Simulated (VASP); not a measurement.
# A VASP study of FeGe2 (PBEsol + U): structure first, properties next, part 12 of 13

Wanted: the relaxed cell of FeGe2 and its properties. The start is a computed cell from the Materials Project.

VASP 6.6.1, plane waves and PAW; the level of theory is named at each step.

Still holding for the runs below: The magnetic order is the lowest of the few collinear ones that converged above; longer or canted patterns were not tried. The cell is doubled for it, so bands and modes from the zone boundary of the chemical cell fold onto Γ and the labels are those of the larger cell. The k-mesh is coarse for a metal. A U on the itinerant d states of such a compound is hard to justify; it moves the bands at the Fermi level and favours large moments.

So far. Step 11 (Band structure (PBEsol + U)): There is no gap at this level. Step 12 (Total and projected DOS (PBEsol + U)): The finer mesh and the other smearing move the Fermi level by -0.02 eV from the 5×4×4 run, a small shift, which tests the Fermi level alone. Of the states within 0.3 eV of the Fermi level, the largest shares in the PAW spheres are Fe d 32 %, Ge p 25 % and Ge s 8 %. The rest lies in smaller channels or between the spheres. The relaxed cell has a = 6.058, c = 4.967 Å (conventional setting).

## (13) Field gradients at the nuclei (PBEsol + U) (continued)

Level of this step: PBEsol, DFT+U (Fe d 5 eV), spin-polarised from an antiferromagnetic start; plane waves and PAW (Fe, Ge_d) (VASP).

From OUTCAR (step 13):

```text
   NELECT =     144.0000    total number of electrons

atom =   1  type =  1  l = 2

 onsite density matrix

spin component  1

  0.9233  0.0000  0.0000 -0.0000 -0.0000
  0.0000  0.9327 -0.0000 -0.0000 -0.0000
  0.0000 -0.0000  0.9266  0.0000 -0.0000
 -0.0000 -0.0000  0.0000  0.9327  0.0000
 -0.0000 -0.0000 -0.0000  0.0000  0.9112

spin component  2

  0.1456 -0.0000 -0.0000  0.0000 -0.0000
 -0.0000  0.1533  0.0000  0.0000 -0.0000
 -0.0000  0.0000  0.5888 -0.0000 -0.0000
  0.0000  0.0000 -0.0000  0.1533 -0.0000
 -0.0000 -0.0000 -0.0000 -0.0000  0.7126

 occupancies and eigenvectors

  o =  0.1456  v =  0.0000  0.0000  0.0000  0.0000  0.0000  1.0000  0.0000  0.0000  0.0000  0.0000      0.0000  0.0000  0.0000  0.0000  0.0000  0.0000  0.0000  0.0000  0.0000  0.0000
  o =  0.1533  v =  0.0000  0.0000  0.0000  0.0000  0.0000  0.0000  0.1112 -0.0000 -0.9938 -0.0000      0.0000  0.0000  0.0000  0.0000  0.0000  0.0000  0.0000  0.0000  0.0000  0.0000
  o =  0.1533  v =  0.0000  0.0000  0.0000  0.0000  0.0000  0.0000 -0.9938  0.0000 -0.1112 -0.0000      0.0000  0.0000  0.0000  0.0000  0.0000  0.0000  0.0000  0.0000  0.0000  0.0000
  o =  0.5888  v =  0.0000  0.0000  0.0000  0.0000  0.0000  0.0000  0.0000  1.0000 -0.0000  0.0000      0.0000  0.0000  0.0000  0.0000  0.0000  0.0000  0.0000  0.0000  0.0000  0.0000
  o =  0.7126  v =  0.0000  0.0000  0.0000  0.0000  0.0000  0.0000  0.0000  0.0000  0.0000 -1.0000      0.0000  0.0000  0.0000  0.0000  0.0000  0.0000  0.0000  0.0000  0.0000  0.0000
  o =  0.9112  v =  0.0000 -0.0000  0.0000 -0.0000  1.0000  0.0000  0.0000  0.0000  0.0000  0.0000      0.0000  0.0000  0.0000  0.0000  0.0000  0.0000  0.0000  0.0000  0.0000  0.0000
  o =  0.9233  v =  1.0000  0.0000  0.0000  0.0000  0.0000  0.0000  0.0000  0.0000  0.0000  0.0000      0.0000  0.0000  0.0000  0.0000  0.0000  0.0000  0.0000  0.0000  0.0000  0.0000
  o =  0.9266  v =  0.0000  0.0000  1.0000 -0.0000 -0.0000  0.0000  0.0000  0.0000  0.0000  0.0000      0.0000  0.0000  0.0000  0.0000  0.0000  0.0000  0.0000  0.0000  0.0000  0.0000
  o =  0.9327  v =  0.0000 -0.3196  0.0000  0.9476  0.0000  0.0000  0.0000  0.0000  0.0000  0.0000      0.0000  0.0000  0.0000  0.0000  0.0000  0.0000  0.0000  0.0000  0.0000  0.0000
  o =  0.9327  v =  0.0000 -0.9476 -0.0000 -0.3196 -0.0000  0.0000  0.0000  0.0000  0.0000  0.0000      0.0000  0.0000  0.0000  0.0000  0.0000  0.0000  0.0000  0.0000  0.0000  0.0000

atom =   2  type =  1  l = 2

 onsite density matrix

spin component  1

  0.1456 -0.0000 -0.0000 -0.0000  0.0000
 -0.0000  0.1533  0.0000 -0.0000 -0.0000
 -0.0000  0.0000  0.5888 -0.0000  0.0000
 -0.0000 -0.0000 -0.0000  0.1533  0.0000
  0.0000 -0.0000  0.0000  0.0000  0.7126

spin component  2

  0.9233 -0.0000  0.0000  0.0000 -0.0000
 -0.0000  0.9327 -0.0000  0.0000  0.0000
  0.0000 -0.0000  0.9266  0.0000 -0.0000
  0.0000  0.0000  0.0000  0.9327  0.0000
 -0.0000  0.0000 -0.0000  0.0000  0.9112

 occupancies and eigenvectors

  o =  0.1456  v =  1.0000  0.0000  0.0000  0.0000  0.0000  0.0000  0.0000  0.0000  0.0000  0.0000      0.0000  0.0000  0.0000  0.0000  0.0000  0.0000  0.0000  0.0000  0.0000  0.0000
  o =  0.1533  v =  0.0000 -0.3378 -0.0000  0.9412 -0.0000  0.0000  0.0000  0.0000  0.0000  0.0000      0.0000  0.0000  0.0000  0.0000  0.0000  0.0000  0.0000  0.0000  0.0000  0.0000
  o =  0.1533  v =  0.0000  0.9412 -0.0000  0.3378  0.0000  0.0000  0.0000  0.0000  0.0000  0.0000      0.0000  0.0000  0.0000  0.0000  0.0000  0.0000  0.0000  0.0000  0.0000  0.0000
  o =  0.5888  v =  0.0000  0.0000  1.0000  0.0000 -0.0000  0.0000  0.0000  0.0000  0.0000  0.0000      0.0000  0.0000  0.0000  0.0000  0.0000  0.0000  0.0000  0.0000  0.0000  0.0000
  o =  0.7126  v =  0.0000  0.0000  0.0000 -0.0000  1.0000  0.0000  0.0000  0.0000  0.0000  0.0000      0.0000  0.0000  0.0000  0.0000  0.0000  0.0000  0.0000  0.0000  0.0000  0.0000
[...]
o =  0.9327  v =  0.0000  0.0000  0.0000  0.0000  0.0000  0.0000  0.9948  0.0000 -0.1014 -0.0000      0.0000  0.0000  0.0000  0.0000  0.0000  0.0000  0.0000  0.0000  0.0000  0.0000

 E-fermi :   7.3659

 spin component 1
 k-point     1 :       0.0000    0.0000    0.0000
  band No.  band energies     occupation
    ...
     67       5.0254      1.00000
     68       5.4160      1.00000
     69       5.4719      1.00000
     70       5.6022      1.00000
     71       7.1667      1.00000
     72       7.3894      0.25278
     73       7.5361      0.00000
     74       7.6842      0.00000
     75       7.6843      0.00000
     76       7.7866      0.00000
    ...

 k-point     2 :       0.2000    0.0000    0.0000
  band No.  band energies     occupation
    ...
     67       5.6364      1.00000
     68       5.7496      1.00000
     69       5.8074      1.00000
     70       5.8075      1.00000
     71       5.8331      1.00000
     72       7.5184      0.00001
     73       7.5692      0.00000
     74       7.5692      0.00000
     75       7.8606      0.00000
     76       8.0406      0.00000
    ...

  Total       -0.0438348     -0.0438348     -0.0106794      0.0000000     -0.0000000     -0.0000000
  in kB       -0.3852213     -0.3852213     -0.0938506      0.0000000     -0.0000000     -0.0000000
  external PRESSURE =      -0.2880977 kB  Pullay stress =       0.0000000 kB

 POSITION                                       TOTAL-FORCE (eV/Angst)
 -----------------------------------------------------------------------------------
      0.00000      0.00000      3.72526         0.000000      0.000000      0.000000
     -3.02923      3.02923      1.24175         0.000000      0.000000      0.000000
      0.00000      0.00000      1.24175         0.000000      0.000000      0.000000
     -3.02923      3.02923      3.72526         0.000000      0.000000     -0.000000
     -2.09749      0.93174      0.00000        -0.002409     -0.002409      0.000000
     -5.12672      3.96097      2.48351        -0.002409     -0.002409     -0.000000
     -5.12672      2.09749      0.00000        -0.002409      0.002409      0.000000
     -2.09749      5.12672      2.48351        -0.002409      0.002409     -0.000000
     -3.96097      0.93174      2.48351         0.002409     -0.002409     -0.000000
     -0.93174      3.96097      0.00000         0.002409     -0.002409      0.000000
     -0.93174      2.09749      2.48351         0.002409      0.002409     -0.000000
     -3.96097      5.12672      0.00000         0.002409      0.002409      0.000000
 -----------------------------------------------------------------------------------
    total drift:                                0.000000     -0.000000      0.000000

  FREE ENERGIE OF THE ION-ELECTRON SYSTEM (eV)
  ---------------------------------------------------
  free  energy   TOTEN  =       -60.7492917293 eV

  energy  without entropy=      -60.7437611351  energy(sigma->0) =      -60.74652643

 Electric field gradients after diagonalization (V/A^2)
 (convention: |V_zz| > |V_xx| > |V_yy|)
----------------------------------------------------------------------
 ion       V_xx      V_yy      V_zz     asymmetry (V_yy - V_xx)/ V_zz
----------------------------------------------------------------------
   1       3.446     3.446    -6.892       0.000
   2       3.446     3.446    -6.892       0.000
   3       3.446     3.446    -6.892       0.000
   4       3.446     3.446    -6.892       0.000
   5      70.957     1.072   -72.029       0.970
   6      70.957     1.072   -72.029       0.970
   7      70.957     1.072   -72.029       0.970
   8      70.957     1.072   -72.029       0.970
   9      70.957     1.072   -72.029       0.970
  10      70.957     1.072   -72.029       0.970
  11      70.957     1.072   -72.029       0.970
  12      70.957     1.072   -72.029       0.970
----------------------------------------------------------------------

 magnetization (x)
# of ion       s       p       d       tot
------------------------------------------
    1        0.012   0.008   2.870   2.891
    2       -0.012  -0.008  -2.870  -2.891
    3        0.012   0.008   2.870   2.891
    4       -0.012  -0.008  -2.870  -2.891
    5        0.000   0.000   0.000   0.000
    6        0.000   0.000   0.000   0.000
    7        0.000   0.000   0.000   0.000
    8        0.000   0.000   0.000   0.000
    9        0.000   0.000   0.000   0.000
   10        0.000   0.000   0.000   0.000
   11        0.000   0.000   0.000   0.000
   12        0.000   0.000   0.000   0.000
--------------------------------------------------
tot          0.000  -0.000   0.000  -0.000

[... 11 parts as in an earlier step ...]

[... 6 further parts left out ...]
```

This step gave:

| Property | Result |
| --- | --- |
| SCF cycles | 22 |
| bands | 95 |
| irreducible k-points | 18 |
| free energy (TOTEN) | -60.7493 eV |
| Fermi energy | 7.366 eV |
| pressure | -0.02881 GPa |

Electric field gradients, by row:

| atom | Vxx (V/Å²) | Vyy (V/Å²) | Vzz (V/Å²) | asymmetry |
| --- | --- | --- | --- | --- |
| Fe1 | 3.446 | 3.446 | -6.892 | 0 |
| Fe2 | 3.446 | 3.446 | -6.892 | 0 |
| Fe3 | 3.446 | 3.446 | -6.892 | 0 |
| Fe4 | 3.446 | 3.446 | -6.892 | 0 |
| Ge5 | 70.96 | 1.072 | -72.03 | 0.97 |
| Ge6 | 70.96 | 1.072 | -72.03 | 0.97 |
| Ge7 | 70.96 | 1.072 | -72.03 | 0.97 |
| Ge8 | 70.96 | 1.072 | -72.03 | 0.97 |
| Ge9 | 70.96 | 1.072 | -72.03 | 0.97 |
| Ge10 | 70.96 | 1.072 | -72.03 | 0.97 |
| Ge11 | 70.96 | 1.072 | -72.03 | 0.97 |
| Ge12 | 70.96 | 1.072 | -72.03 | 0.97 |

The largest gradient, -72.03 V/Å², sits on Ge5 and like sites; times the quadrupole moment of a nucleus that has one, it gives the coupling that NMR and NQR see.

Wall times in the study that this comes from, which may hold more runs than are used here (VASP, PBEsol+U, spin-polarised, FeGe2, cutoff 410 eV), all on 8 MPI ranks of Intel Xeon 6975P-C (Granite Rapids), shared host:

| run | atoms | k-mesh | runs | wall time |
| --- | --- | --- | --- | --- |
| SCF | 6 | 6×6×6 | 2 | 33 to 44 s each |
| SCF | 12 | 6×6×6 | 2 | 3.5 to 18 min each |
| SCF | 12 | 5×4×4 | 2 | 62 to 69 s each |
| cell relaxation | 12 | 5×4×4 | 2 | 1.9 to 5.5 min each |
| SCF and bands | 12 | 5×4×4 | 1 | 5 min |
| SCF and DOS | 12 | 7×6×6 | 1 | 2.7 min |
| SCF and field gradients | 12 | 5×4×4 | 1 | 67 s |
| finite displacements | 12 | 6×5×5 | 1 | 18 min |

(Continued in part 13 of 13.)

[Lines on the potential files, build, host, timing and source positions are cut from VASP's logs without a mark.]

[Logs are printed without paths, hosts, clocks, repeated set-up lines and the standing remarks that a program may print on its own settings, such as how far it seeks lower states.]

[Hosts, paths, dates, database ids (printed as entryN), source tags and the programs' standing remarks are cut or masked in the printed files.]

[A measured line is paired with the nearest computed mode of its activity, which favours agreement.]

[In band tables of VASP the shares of atoms and orbitals are scaled to a sum of 1 inside the atoms' spheres.]
